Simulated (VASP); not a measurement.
# TaRu (P4mm) in VASP: single point with PBEsol

Aim: the single point of TaRu with PBEsol.

Program: VASP 6.6.1. These are calculated values, not measurements. Logs are shortened: lines on timing, memory, paths and dates and some standing lists are left out, and cuts for length are marked.

**1. The cell of the first run**

Symmetry: P4mm, No. 99, tetragonal system. Conventional cell: a = 3.187 Å, b = 3.187 Å, c = 3.187 Å, α = 90.00°, β = 90.00°, γ = 90.00°. Within 3.6 Å of Ta (site symmetry 4mm) lie 8 Ru at 2.75 to 2.77 Å and 6 Ta at 3.19 Å. Within 3.6 Å of Ru (site symmetry 4mm) lie 8 Ta at 2.75 to 2.77 Å and 6 Ru at 3.19 Å.

**2. Single point, PBEsol (all Ta atoms moved +0.013 Å, as atom 1 along Cartesian [0 0 1])**

File INCAR:

```
SYSTEM = TaRu
PREC     = Accurate       ! precision mode
ENCUT    = 520            ! plane-wave cutoff, eV
EDIFF    = 1E-6           ! SCF threshold, eV
ISMEAR   = 0              ! smearing method
SIGMA    = 0.15           ! smearing width, eV
LREAL    = .FALSE.        ! projectors in reciprocal space
LASPH    = .TRUE.         ! aspherical terms in the spheres
NELM     = 60             ! most SCF steps
ALGO     = Fast           ! electronic algorithm
ISIF     = 2              ! what is computed and relaxed
LWAVE    = .FALSE.        ! write WAVECAR
LCHARG   = .TRUE.         ! write CHGCAR
GGA      = PS             ! functional
LELF     = .TRUE.         ! ELF
LVHAR    = .TRUE.       
NBANDS   = 20             ! bands
```

File KPOINTS:

```
Automatic mesh
0
G
  16 16 16
  0 0 0
```

File POSCAR:

```
TaRu
1.0
    3.1870000000      0.0000000000      0.0000000000
    0.0000000000      3.1870000000      0.0000000000
    0.0000000000      0.0000000000      3.1870000000
Ta Ru
1 1
Direct
    0.5000000000      0.5000000000      0.5039221839
    0.0000000000      0.0000000000      0.0000000000
```

Potentials or basis: VASP PAW PBE potentials, release 64 (Ta_pv, Ru_pv).

The run is started by

```
$ cat potpaw_PBE.64/Ta_pv/POTCAR potpaw_PBE.64/Ru_pv/POTCAR > POTCAR
$ mpirun -np 1 vasp_std > vasp.out
```

OUTCAR:

```text
SYSTEM = TaRu
   PREC = Accurate
   ENCUT = 520
   EDIFF = 1E-6
   ISMEAR = 0
   LREAL = .FALSE.
   LASPH = .TRUE.
   NELM = 60
   ISIF = 2
   GGA = PS

 ion  position               nearest neighbor table
   1  0.500  0.500  0.504-   2 2.75   2 2.75   2 2.75   2 2.75   2 2.77   2 2.77   2 2.77   2 2.77

   2  0.000  0.000  0.000-   1 2.75   1 2.75   1 2.75   1 2.75   1 2.77   1 2.77   1 2.77   1 2.77

  LATTYP: Found a simple cubic cell.
 ALAT       =     3.1870000000

  Lattice vectors:

 A1 = (   3.1870000000,   0.0000000000,   0.0000000000)
 A2 = (   0.0000000000,   3.1870000000,   0.0000000000)
 A3 = (   0.0000000000,   0.0000000000,   3.1870000000)

Analysis of symmetry for initial positions (statically):
=====================================================================
 Subroutine PRICEL returns:
 Original cell was already a primitive cell.

 Routine SETGRP: Setting up the symmetry group for a
 simple cubic supercell.

 Subroutine GETGRP returns: Found  8 space group operations
 (whereof  8 operations were pure point group operations)
 out of a pool of 48 trial point group operations.

The static configuration has the point symmetry C_4v.

Analysis of symmetry for dynamics (positions and initial velocities):
=====================================================================
 Subroutine PRICEL returns:
 Original cell was already a primitive cell.

 Routine SETGRP: Setting up the symmetry group for a
 simple cubic supercell.

 Subroutine GETGRP returns: Found  8 space group operations
 (whereof  8 operations were pure point group operations)
 out of a pool of 48 trial point group operations.

The dynamic configuration has the point symmetry C_4v.

 Subroutine INISYM returns: Found  8 space group operations
 (whereof  8 operations are pure point group operations),
 and found     1 'primitive' translations

----------------------------------------------------------------------------------------

                                     Primitive cell

  volume of cell :      32.3703

  direct lattice vectors                    reciprocal lattice vectors
     3.187000000  0.000000000  0.000000000     0.313774710  0.000000000  0.000000000
     0.000000000  3.187000000  0.000000000     0.000000000  0.313774710  0.000000000
     0.000000000  0.000000000  3.187000000     0.000000000  0.000000000  0.313774710

  length of vectors
     3.187000000  3.187000000  3.187000000     0.313774710  0.313774710  0.313774710

  position of ions in fractional coordinates (direct lattice)
     0.500000000  0.500000000  0.503922184
     0.000000000  0.000000000  0.000000000

  ion indices of the primitive-cell ions
   primitive index   ion index
                 1           1
                 2           2

----------------------------------------------------------------------------------------

 KPOINTS: Automatic mesh

Automatic generation of k-mesh.
 Grid dimensions read from file:
 generate k-points for:   16   16   16

 Generating k-lattice:

  Cartesian coordinates                     Fractional coordinates (reciprocal lattice)
     0.019610919  0.000000000  0.000000000     0.062500000  0.000000000  0.000000000
     0.000000000  0.019610919  0.000000000     0.000000000  0.062500000  0.000000000
     0.000000000  0.000000000  0.019610919     0.000000000  0.000000000  0.062500000

  Length of vectors
     0.019610919  0.019610919  0.019610919

  Shift w.r.t. Gamma in fractional coordinates (k-lattice)
     0.000000000  0.000000000  0.000000000

 Subroutine IBZKPT returns following result:
 ===========================================

 Found    405 irreducible k-points:

 Following reciprocal coordinates:
            Coordinates               Weight
  0.000000  0.000000  0.000000      1.000000
  0.062500  0.000000  0.000000      4.000000
  0.000000  0.000000  0.062500      2.000000
  0.125000  0.000000  0.000000      4.000000
  0.000000  0.000000  0.125000      2.000000
  0.187500  0.000000  0.000000      4.000000
[... 16 lines left out ...]
  0.187500  0.062500  0.000000      8.000000
  0.000000  0.187500  0.062500      8.000000
 [... further k-points ...]
   k-points           NKPTS =    405   k-points in BZ     NKDIM =    405   number of bands    NBANDS=     20
   number of dos      NEDOS =    301   number of ions     NIONS =      2
   total plane-waves  NPLWV =  13824
   dimension x,y,z NGX =    24 NGY =   24 NGZ =   24
   dimension x,y,z NGXF=    48 NGYF=   48 NGZF=   48
   ions per type =               1   1
   NGX,Y,Z   is equivalent  to a cutoff of  12.52, 12.52, 12.52 a.u.
   NGXF,Y,Z  is equivalent  to a cutoff of  25.04, 25.04, 25.04 a.u.
 SYSTEM =  TaRu
   PREC   = accura    normal or accurate (medium, high low for compatibility)
   ISTART =      0    job   : 0-new  1-cont  2-samecut
   ICHARG =      2    charge: 1-file 2-atom 10-const
   ISPIN  =      1    spin polarized calculation?
   LNONCOLLINEAR =      F non collinear calculations
   LSORBIT =      F    spin-orbit coupling
   LASPH  =      T    aspherical Exc in radial PAW
   ENCUT  =  520.0 eV  38.22 Ry    6.18 a.u.   5.93  5.93  5.93*2*pi/ulx,y,z
   NELM   =     60;   NELMIN=  2; NELMDL= -5     # of ELM steps
   EDIFF  = 0.1E-05   stopping-criterion for ELM
   LREAL  =      F    real-space projection
   EDIFFG = 0.1E-04   stopping-criterion for IOM
   NSW    =      0    number of steps for IOM
   IBRION =     -1    ionic relax: 0-MD 1-quasi-New 2-CG
   NFREE  =      0    steps in history (QN), initial steepest desc. (CG)
   ISIF   =      2    stress and relaxation
   ISYM   =      2    0-nonsym 1-usesym 2-fastsym
   POTIM  = 0.5000    time-step for ionic-motion
   TEBEG  =    0.0;   TEEND  =   0.0 temperature during run
   PSTRESS=    0.0 pullay stress
   NELECT =      25.0000    total number of electrons
   NUPDOWN=      -1.0000    fix difference up-down
   EMIN   =  10.00;   EMAX   =-10.00  energy-range for DOS
   EFERMI =   0.00;   METHOD = LEGACY
   ISMEAR =     0;   SIGMA  =   0.15  broadening in eV -4-tet -1-fermi 0-gaus
   EFERMI_NEDOS =   21; number of points for ismear=-14 and -15
   IALGO  =     68    algorithm
   IMIX   =      4    mixing-type and parameters
     AMIX     =   0.40;   BMIX     =  1.00
     AMIX_MAG =   1.60;   BMIX_MAG =  1.00
  volume/ion in A,a.u.               =      16.19       109.22
  Fermi-wavevector in a.u.,A,eV,Ry     =   1.502010  2.838387 30.695199  2.256033
  Thomas-Fermi vector in A             =   2.613306
   LORBIT       =      0    0 simple, 1 ext, 2 COOP (PROOUT), +10 PAW based schemes
   GGA     = PS    functional components
   LHFCALC =     F    Hartree Fock is set to
   AEXX    =    0.0000 exact exchange contribution
   IVDW    =     0    specifies the selected vdW correction
   LEPSILON=     F    determine dielectric tensor
   LRPA    =     F    only Hartree local field effects (RPA)
 non-spin polarized calculation
 RMM-DIIS sequential band-by-band and
 Gauss-broadening in eV      SIGMA  =   0.15
  energy-cutoff  :      520.00
  volume of cell :       32.37
 maximum number of plane-waves:       912
 NGX is ok and might be reduce to    24
   NGX = 11   NGY = 11   NGZ = 11

 number of electron      24.9999994 magnetization

 Free energy of the ion-electron system (eV)
  ---------------------------------------------------
  ext. energy  EPLUGINS =         0.00000000
  ---------------------------------------------------
  free energy    TOTEN  =       -23.19648581 eV

  energy without entropy =      -23.15915907  energy(sigma->0) =      -23.17782244

 E-fermi :   9.1356     XC(G=0): -13.2660

 val. band max:        9.1323379548   @ k =   0.3750   0.1875   0.5000
 cond. band min:       9.1392376213   @ k =   0.3750   0.3125   0.0625
 fundamental gap:      0.0068996665
 Fermi energy:         9.1356315389

 k-point     1 :       0.0000    0.0000    0.0000
  band No.  band energies     occupation
      1     -33.9675      2.00000
      2     -33.9675      2.00000
      3     -33.9673      2.00000
      4     -25.8710      2.00000
      5     -25.8709      2.00000
      6     -25.8709      2.00000
[... 12 lines left out ...]
     19      17.0608      0.00000
     20      17.0630      0.00000

 k-point     2 :       0.0625    0.0000    0.0000
  band No.  band energies     occupation
      1     -33.9710      2.00000
      2     -33.9668      2.00000
      3     -33.9666      2.00000
      4     -25.8834      2.00000
      5     -25.8710      2.00000
      6     -25.8709      2.00000
[... 12 lines left out ...]
     19      17.4581      0.00000
     20      17.4597      0.00000

 k-point     3 :       0.0000    0.0000    0.0625
  band No.  band energies     occupation
      1     -33.9708      2.00000
      2     -33.9668      2.00000
      3     -33.9668      2.00000
      4     -25.8836      2.00000
      5     -25.8709      2.00000
      6     -25.8709      2.00000
[... 12 lines left out ...]
     19      17.4580      0.00000
     20      17.4580      0.00000

 k-point     4 :       0.1250    0.0000    0.0000
  band No.  band energies     occupation
      1     -33.9809      2.00000
      2     -33.9649      2.00000
      3     -33.9647      2.00000
      4     -25.9189      2.00000
      5     -25.8710      2.00000
      6     -25.8709      2.00000
[... 12 lines left out ...]
     19      18.4123      0.00000
     20      18.4127      0.00000

 k-point     5 :       0.0000    0.0000    0.1250
  band No.  band energies     occupation
      1     -33.9807      2.00000
      2     -33.9649      2.00000
      3     -33.9649      2.00000
      4     -25.9190      2.00000
      5     -25.8709      2.00000
      6     -25.8709      2.00000
[... 12 lines left out ...]
     19      18.4119      0.00000
     20      18.4119      0.00000
[... 353 lines left out ...]
      6     -25.8707      2.00000
[... 12 lines left out ...]
     19      18.1219      0.00000
     20      18.6241      0.00000

 k-point    22 :       0.0625    0.0000    0.1250
  band No.  band energies     occupation
      1     -33.9805      2.00000
      2     -33.9683      2.00000
      3     -33.9642      2.00000
      4     -25.9193      2.00000
      5     -25.8822      2.00000
      6     -25.8707      2.00000
[... 12 lines left out ...]
     19      18.1211      0.00000
     20      18.6238      0.00000

 k-point    23 :       0.1875    0.0625    0.0000
  band No.  band energies     occupation
      1     -33.9957      2.00000
      2     -33.9656      2.00000
      3     -33.9612      2.00000
      4     -25.9711      2.00000
      5     -25.8819      2.00000
      6     -25.8706      2.00000
[... 12 lines left out ...]
     19      19.2890      0.00000
     20      19.7567      0.00000

 k-point    24 :       0.0000    0.1875    0.0625
  band No.  band energies     occupation
      1     -33.9957      2.00000
      2     -33.9655      2.00000
      3     -33.9614      2.00000
      4     -25.9711      2.00000
      5     -25.8820      2.00000
      6     -25.8705      2.00000
[... 12 lines left out ...]
     19      19.2884      0.00000
     20      19.7571      0.00000

 [... further k-points ...]
[... 5 lines left out ...]
  --------------------------------------------------------------------------------------
  -------------------------------------------------------------------------------------
  Total       -2.2003928     -2.2003928     -2.2030278      0.0000000      0.0000000      0.0000000
  in kB     -108.9092106   -108.9092106   -109.0396297      0.0000000      0.0000000      0.0000000
  external PRESSURE =    -108.9526836 kB  Pullay stress =       0.0000000 kB

 VOLUME and BASIS-vectors are now :
 -----------------------------------------------------------------------------
  energy-cutoff  :      520.00
  volume of cell :       32.37
      direct lattice vectors                 reciprocal lattice vectors
     3.187000000  0.000000000  0.000000000     0.313774710  0.000000000  0.000000000
     0.000000000  3.187000000  0.000000000     0.000000000  0.313774710  0.000000000
     0.000000000  0.000000000  3.187000000     0.000000000  0.000000000  0.313774710

 POSITION                                       TOTAL-FORCE (eV/Angst)
 -----------------------------------------------------------------------------------
      1.59350      1.59350      1.60600        -0.000000     -0.000000     -0.044346
      0.00000      0.00000      0.00000         0.000000      0.000000      0.044346
 -----------------------------------------------------------------------------------
    total drift:                                0.000000      0.000000      0.000096

  FREE ENERGIE OF THE ION-ELECTRON SYSTEM (eV)
  ---------------------------------------------------
  free  energy   TOTEN  =       -23.1964858057 eV

  energy  without entropy=      -23.1591590707  energy(sigma->0) =      -23.17782244
```

It used 530 s of CPU time on 1 thread of AMD EPYC 7R13 Processor (Zen 3), with other jobs on the host.

Results:

- Free energy: -23.1965 eV
- Pressure: -10.9 GPa
- Largest force: 0.044 eV/Å
- Band gap on the k mesh: zero (an odd number of electrons rules out a gap without spin polarisation)

Forces in eV/Å, atoms in the order of the input:
```
Ta   0.000  0.000 -0.044
Ru   0.000  0.000  0.044
```

Caveat: the cell differs from its parent crystal (all Ta atoms moved +0.013 Å, as atom 1 along Cartesian [0 0 1]); the pressure is far from zero, so the cell isn’t at rest at this level; the potentials were made for another functional, which shifts forces and pressure; spin-orbit coupling is left out, which moves the levels of the heavy elements.
